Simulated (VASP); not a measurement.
# HgPd (P4/mmm) in VASP: single point with r2SCAN

Aim: the single point of HgPd with r2SCAN.

Program: VASP 6.6.1. These are calculated values, not measurements. Logs are shortened: lines on timing, memory, paths and dates and some standing lists are left out, and cuts for length are marked.

### 1 The cell of the first run

Symmetry: P4/mmm, No. 123, tetragonal system. Conventional cell: a = 2.954 Å, b = 2.954 Å, c = 3.600 Å, α = 90.00°, β = 90.00°, γ = 90.00°. Hg (site symmetry 4/mmm) has 8 Pd at 2.76 Å and 6 Hg at 2.95 to 3.60 Å within 3.6 Å. Within 3.6 Å of Pd (site symmetry 4/mmm) lie 8 Hg at 2.76 Å and 6 Pd at 2.95 to 3.60 Å.

### 2 Single point, r2SCAN (strain -0.025 along x and y, -0.025 along z)

The input, POSCAR:

```
HgPd
1.0
    2.9542037435      0.0000000000      0.0000000000
    0.0000000000      2.9542037435      0.0000000000
    0.0000000000      0.0000000000      3.5997000000
Hg Pd
1 1
Direct
    0.0000000000      0.0000000000      0.0000000000
    0.5000000000      0.5000000000      0.5000000000
```

The input, INCAR.step1:

```
ALGO = Normal
EDIFF = 1E-4
ENCUT = 520
GGA = PE
ISMEAR = 0
LASPH = True
LCHARG = False
LREAL = False
LWAVE = True
NBANDS = 18
NELM = 100
PREC = Accurate
SIGMA = 0.15
```

The input, INCAR.step2:

```
ALGO = Normal
EDIFF = 1E-6
ENCUT = 520
ISIF = 2
ISMEAR = 0
ISTART = 1
LASPH = True
LCHARG = False
LMIXTAU = True
LREAL = False
LWAVE = False
METAGGA = R2SCAN
NBANDS = 18
NELM = 100
PREC = Accurate
SIGMA = 0.15
```

The input, KPOINTS:

```
k-points
0
Gamma
  16 16 14
```

Potentials or basis: VASP PAW PBE potentials, release 64 (Hg, Pd).

Command:

```sh
$ cat potpaw_PBE.64/Hg/POTCAR potpaw_PBE.64/Pd/POTCAR > POTCAR
$ cp INCAR.step1 INCAR
$ mpirun -np 1 vasp_std > vasp.out
$ cp INCAR.step2 INCAR
$ mpirun -np 1 vasp_std > vasp.out
```

OUTCAR:

```text
EDIFF = 1E-6
   ENCUT = 520
   ISIF = 2
   ISMEAR = 0
   ISTART = 1
   LASPH = True
   LREAL = False
   METAGGA = R2SCAN
   NELM = 100
   PREC = Accurate

 ion  position               nearest neighbor table
   1  0.000  0.000  0.000-   2 2.76   2 2.76   2 2.76   2 2.76   2 2.76   2 2.76   2 2.76   2 2.76

   2  0.500  0.500  0.500-   1 2.76   1 2.76   1 2.76   1 2.76   1 2.76   1 2.76   1 2.76   1 2.76

  LATTYP: Found a simple tetragonal cell.
 ALAT       =     2.9542037435
 C/A-ratio  =     1.2185009270

  Lattice vectors:

 A1 = (   2.9542037435,   0.0000000000,   0.0000000000)
 A2 = (   0.0000000000,   2.9542037435,   0.0000000000)
 A3 = (   0.0000000000,   0.0000000000,   3.5997000000)

Analysis of symmetry for initial positions (statically):
=====================================================================
 Subroutine PRICEL returns:
 Original cell was already a primitive cell.

 Routine SETGRP: Setting up the symmetry group for a
 simple tetragonal supercell.

 Subroutine GETGRP returns: Found 16 space group operations
 (whereof 16 operations were pure point group operations)
 out of a pool of 16 trial point group operations.

The static configuration has the point symmetry D_4h.

Analysis of symmetry for dynamics (positions and initial velocities):
=====================================================================
 Subroutine PRICEL returns:
 Original cell was already a primitive cell.

 Routine SETGRP: Setting up the symmetry group for a
 simple tetragonal supercell.

 Subroutine GETGRP returns: Found 16 space group operations
 (whereof 16 operations were pure point group operations)
 out of a pool of 16 trial point group operations.

The dynamic configuration has the point symmetry D_4h.

 Subroutine INISYM returns: Found 16 space group operations
 (whereof 16 operations are pure point group operations),
 and found     1 'primitive' translations

----------------------------------------------------------------------------------------

                                     Primitive cell

  volume of cell :      31.4157

  direct lattice vectors                    reciprocal lattice vectors
     2.954203743  0.000000000  0.000000000     0.338500688  0.000000000  0.000000000
     0.000000000  2.954203743  0.000000000     0.000000000  0.338500688  0.000000000
     0.000000000  0.000000000  3.599700000     0.000000000  0.000000000  0.277800928

  length of vectors
     2.954203743  2.954203743  3.599700000     0.338500688  0.338500688  0.277800928

  position of ions in fractional coordinates (direct lattice)
     0.000000000  0.000000000  0.000000000
     0.500000000  0.500000000  0.500000000

  ion indices of the primitive-cell ions
   primitive index   ion index
                 1           1
                 2           2

----------------------------------------------------------------------------------------

 KPOINTS: k-points

Automatic generation of k-mesh.
 Grid dimensions read from file:
 generate k-points for:   16   16   14

 Generating k-lattice:

  Cartesian coordinates                     Fractional coordinates (reciprocal lattice)
     0.021156293  0.000000000  0.000000000     0.062500000  0.000000000  0.000000000
     0.000000000  0.021156293  0.000000000     0.000000000  0.062500000  0.000000000
     0.000000000  0.000000000  0.019842923     0.000000000  0.000000000  0.071428571

  Length of vectors
     0.021156293  0.021156293  0.019842923

  Shift w.r.t. Gamma in fractional coordinates (k-lattice)
     0.000000000  0.000000000  0.000000000

 Subroutine IBZKPT returns following result:
 ===========================================

 Found    360 irreducible k-points:

 Following reciprocal coordinates:
            Coordinates               Weight
  0.000000  0.000000  0.000000      1.000000
  0.062500  0.000000  0.000000      4.000000
  0.125000  0.000000  0.000000      4.000000
  0.187500  0.000000  0.000000      4.000000
  0.250000  0.000000  0.000000      4.000000
  0.312500  0.000000  0.000000      4.000000
[... 16 lines left out ...]
  0.437500  0.125000  0.000000      8.000000
  0.500000  0.125000  0.000000      4.000000
 [... further k-points ...]
   k-points           NKPTS =    360   k-points in BZ     NKDIM =    360   number of bands    NBANDS=     18
   number of dos      NEDOS =    301   number of ions     NIONS =      2
   total plane-waves  NPLWV =  16128
   dimension x,y,z NGX =    24 NGY =   24 NGZ =   28
   dimension x,y,z NGXF=    48 NGYF=   48 NGZF=   56
   ions per type =               1   1
   NGX,Y,Z   is equivalent  to a cutoff of  13.51, 13.51, 12.93 a.u.
   NGXF,Y,Z  is equivalent  to a cutoff of  27.01, 27.01, 25.86 a.u.
 SYSTEM =  unknown system
   PREC   = accura    normal or accurate (medium, high low for compatibility)
   ISTART =      1    job   : 0-new  1-cont  2-samecut
   ICHARG =      0    charge: 1-file 2-atom 10-const
   ISPIN  =      1    spin polarized calculation?
   LNONCOLLINEAR =      F non collinear calculations
   LSORBIT =      F    spin-orbit coupling
   LASPH  =      T    aspherical Exc in radial PAW
   ENCUT  =  520.0 eV  38.22 Ry    6.18 a.u.   5.49  5.49  6.69*2*pi/ulx,y,z
   NELM   =    100;   NELMIN=  2; NELMDL=  0     # of ELM steps
   EDIFF  = 0.1E-05   stopping-criterion for ELM
   LREAL  =      F    real-space projection
   EDIFFG = 0.1E-04   stopping-criterion for IOM
   NSW    =      0    number of steps for IOM
   IBRION =     -1    ionic relax: 0-MD 1-quasi-New 2-CG
   NFREE  =      0    steps in history (QN), initial steepest desc. (CG)
   ISIF   =      2    stress and relaxation
   ISYM   =      2    0-nonsym 1-usesym 2-fastsym
   POTIM  = 0.5000    time-step for ionic-motion
   TEBEG  =    0.0;   TEEND  =   0.0 temperature during run
   PSTRESS=    0.0 pullay stress
   NELECT =      22.0000    total number of electrons
   NUPDOWN=      -1.0000    fix difference up-down
   EMIN   =  10.00;   EMAX   =-10.00  energy-range for DOS
   EFERMI =   0.00;   METHOD = LEGACY
   ISMEAR =     0;   SIGMA  =   0.15  broadening in eV -4-tet -1-fermi 0-gaus
   EFERMI_NEDOS =   21; number of points for ismear=-14 and -15
   IALGO  =     38    algorithm
   IMIX   =      4    mixing-type and parameters
     AMIX     =   0.40;   BMIX     =  1.00
     AMIX_MAG =   1.60;   BMIX_MAG =  1.00
  volume/ion in A,a.u.               =      15.71       106.00
  Fermi-wavevector in a.u.,A,eV,Ry     =   1.453784  2.747254 28.755763  2.113489
  Thomas-Fermi vector in A             =   2.571011
   LORBIT       =      0    0 simple, 1 ext, 2 COOP (PROOUT), +10 PAW based schemes
   METAGGA = R2SCAN    functional components
   LHFCALC =     F    Hartree Fock is set to
   AEXX    =    0.0000 exact exchange contribution
   IVDW    =     0    specifies the selected vdW correction
   LEPSILON=     F    determine dielectric tensor
   LRPA    =     F    only Hartree local field effects (RPA)
 non-spin polarized calculation
 Gauss-broadening in eV      SIGMA  =   0.15
  energy-cutoff  :      520.00
  volume of cell :       31.42
 maximum number of plane-waves:       866
 NGX is ok and might be reduce to    24
   NGX = 11   NGY = 11   NGZ = 13

 number of electron      22.0000003 magnetization

 Free energy of the ion-electron system (eV)
  ---------------------------------------------------
  ext. energy  EPLUGINS =         0.00000000
  ---------------------------------------------------
  free energy    TOTEN  =       -72.47464366 eV

  energy without entropy =      -72.46999766  energy(sigma->0) =      -72.47232066

 E-fermi :   7.9911     XC(G=0): -13.9621

 val. band max:        7.9885627353   @ k =   0.5000   0.0000   0.2143
 cond. band min:       8.0309810466   @ k =   0.3125   0.1250   0.4286
 fundamental gap:      0.0424183113
 Fermi energy:         7.9911033049

 k-point     1 :       0.0000    0.0000    0.0000
  band No.  band energies     occupation
      1      -2.8353      2.00000
      2      -1.6838      2.00000
      3      -1.3475      2.00000
      4       0.1959      2.00000
      5       0.1959      2.00000
      6       0.7797      2.00000
[... 10 lines left out ...]
     17      24.4623      0.00000
     18      25.7685      0.00000

 k-point     2 :       0.0625    0.0000    0.0000
  band No.  band energies     occupation
      1      -2.7460      2.00000
      2      -1.6403      2.00000
      3      -1.3139      2.00000
      4       0.1670      2.00000
      5       0.2107      2.00000
      6       0.7521      2.00000
[... 10 lines left out ...]
     17      24.7303      0.00000
     18      25.9943      0.00000

 k-point     3 :       0.1250    0.0000    0.0000
  band No.  band energies     occupation
      1      -2.4919      2.00000
      2      -1.5080      2.00000
      3      -1.2116      2.00000
      4       0.0855      2.00000
      5       0.2534      2.00000
      6       0.6740      2.00000
[... 10 lines left out ...]
     17      24.9736      0.00000
     18      26.3144      0.00000

 k-point     4 :       0.1875    0.0000    0.0000
  band No.  band energies     occupation
      1      -2.1289      2.00000
      2      -1.2731      2.00000
      3      -1.0298      2.00000
      4      -0.0345      2.00000
      5       0.3190      2.00000
      6       0.5591      2.00000
[... 10 lines left out ...]
     17      24.9764      0.00000
     18      25.2588      0.00000

 k-point     5 :       0.2500    0.0000    0.0000
  band No.  band energies     occupation
      1      -1.7771      2.00000
      2      -0.9675      2.00000
      3      -0.6688      2.00000
      4      -0.1730      2.00000
      5       0.3991      2.00000
      6       0.4266      2.00000
[... 10 lines left out ...]
     17      24.7652      0.00000
     18      24.7793      0.00000

 k-point     6 :       0.3125    0.0000    0.0000
  band No.  band energies     occupation
      1      -1.5243      2.00000
      2      -0.7189      2.00000
      3      -0.3084      2.00000
      4       0.0139      2.00000
      5       0.2972      2.00000
      6       0.4823      2.00000
[... 10 lines left out ...]
     17      23.9459      0.00000
     18      24.6185      0.00000

 k-point     7 :       0.3750    0.0000    0.0000
  band No.  band energies     occupation
      1      -1.3566      2.00000
      2      -0.5197      2.00000
      3      -0.4209      2.00000
      4       0.1898      2.00000
      5       0.5557      2.00000
      6       0.8977      2.00000
[... 10 lines left out ...]
     17      22.7011      0.00000
     18      24.5353      0.00000

 k-point     8 :       0.4375    0.0000    0.0000
  band No.  band energies     occupation
      1      -1.2563      2.00000
      2      -0.4949      2.00000
      3      -0.3846      2.00000
      4       0.1191      2.00000
      5       0.6062      2.00000
      6       1.8196      2.00000
[... 10 lines left out ...]
     17      23.3860      0.00000
     18      24.5611      0.00000
[... 229 lines left out ...]
     17      25.4440      0.00000
     18      26.6656      0.00000

 k-point    20 :       0.2500    0.1250    0.0000
  band No.  band energies     occupation
      1      -1.4182      2.00000
      2      -0.8895      2.00000
      3      -0.6395      2.00000
      4      -0.2505      2.00000
      5       0.2524      2.00000
      6       0.3860      2.00000
[... 10 lines left out ...]
     17      25.1661      0.00000
     18      26.0479      0.00000

 k-point    21 :       0.3125    0.1250    0.0000
  band No.  band energies     occupation
      1      -1.1806      2.00000
      2      -0.7089      2.00000
      3      -0.3886      2.00000
      4      -0.2809      2.00000
      5       0.2600      2.00000
      6       0.6133      2.00000
[... 10 lines left out ...]
     17      24.1397      0.00000
     18      24.8589      0.00000

 k-point    22 :       0.3750    0.1250    0.0000
  band No.  band energies     occupation
      1      -1.0142      2.00000
      2      -0.5563      2.00000
      3      -0.5042      2.00000
      4      -0.2509      2.00000
      5       0.2636      2.00000
      6       1.3672      2.00000
[... 10 lines left out ...]
     17      22.8021      0.00000
     18      23.6750      0.00000

 k-point    23 :       0.4375    0.1250    0.0000
  band No.  band energies     occupation
      1      -0.9029      2.00000
      2      -0.5804      2.00000
      3      -0.4487      2.00000
      4      -0.3150      2.00000
      5       0.2641      2.00000
      6       2.3029      2.00000
[... 10 lines left out ...]
     17      21.4052      0.00000
     18      22.6948      0.00000

 k-point    24 :       0.5000    0.1250    0.0000
  band No.  band energies     occupation
      1      -0.8611      2.00000
      2      -0.6071      2.00000
      3      -0.4018      2.00000
      4      -0.3553      2.00000
      5       0.2639      2.00000
      6       2.9381      2.00000
[... 10 lines left out ...]
     17      21.0232      0.00000
     18      22.1515      0.00000

 [... further k-points ...]

------------------------ aborting loop because EDIFF is reached ----------------------------------------

  FORCE on cell =-STRESS in cart. coord.  units (eV):
  Direction    XX          YY          ZZ          XY          YZ          ZX
  --------------------------------------------------------------------------------------
  -------------------------------------------------------------------------------------
  Total        4.1312103      4.1312103      4.3307958      0.0000000      0.0000000      0.0000000
  in kB      210.6884320    210.6884320    220.8671308      0.0000000      0.0000000      0.0000000
  external PRESSURE =     214.0813316 kB  Pullay stress =       0.0000000 kB

 VOLUME and BASIS-vectors are now :
 -----------------------------------------------------------------------------
  energy-cutoff  :      520.00
  volume of cell :       31.42
      direct lattice vectors                 reciprocal lattice vectors
     2.954203743  0.000000000  0.000000000     0.338500688  0.000000000  0.000000000
     0.000000000  2.954203743  0.000000000     0.000000000  0.338500688  0.000000000
     0.000000000  0.000000000  3.599700000     0.000000000  0.000000000  0.277800928

 POSITION                                       TOTAL-FORCE (eV/Angst)
 -----------------------------------------------------------------------------------
      0.00000      0.00000      0.00000         0.000000      0.000000      0.000000
      1.47710      1.47710      1.79985         0.000000      0.000000      0.000000
 -----------------------------------------------------------------------------------
    total drift:                                0.000000      0.000000     -0.000000

  FREE ENERGIE OF THE ION-ELECTRON SYSTEM (eV)
  ---------------------------------------------------
  free  energy   TOTEN  =       -72.4746436556 eV

  energy  without entropy=      -72.4699976613  energy(sigma->0) =      -72.47232066
```

Run time: 8.2 min. Hardware: 1 thread of Intel Xeon Platinum 8375C at 2.90GHz (Ice Lake), shared host; peak memory 0.32 GiB.

Results:

- Free energy: -72.4746 eV
- Pressure: 21.4 GPa
- Band gap on the k mesh: zero (bands 11 and 12 overlap by 4.63 eV)

Levels at points of the mesh, in eV from the Fermi level:
```csv
k point,band 7,band 8,band 9,band 10,band 11,band 12,band 13,band 14,band 15,band 16
"(0.00, 0.00, 0.00)",-3.94,-3.20,-1.79,-1.79,-1.68,2.85,8.83,8.83,9.71,16.43
"(0.50, 0.00, 0.00)",-4.12,-4.12,-3.93,-2.96,-2.36,0.19,11.02,11.21,12.25,12.44
"(0.50, 0.50, 0.00)",-2.11,-1.91,-1.91,-1.04,-0.26,-0.26,3.76,7.23,11.20,11.84
"(0.00, 0.00, 0.50)",-6.18,-4.50,-2.85,-2.85,-2.21,-1.91,14.10,14.10,15.39,15.80
"(0.50, 0.00, 0.50)",-3.55,-2.00,-1.78,-1.76,-1.66,-1.10,2.37,5.18,14.50,14.90
"(0.50, 0.50, 0.50)",-4.80,-4.80,-2.05,-1.03,1.95,5.98,5.98,7.06,7.06,7.99
```

Caveat: the cell differs from its parent crystal (strain -0.025 along x and y, -0.025 along z); the cell stands under pressure; the PAW data sets were made with another functional, which shifts forces and pressure a little; spin-orbit coupling is left out, which moves the levels of the heavy elements.
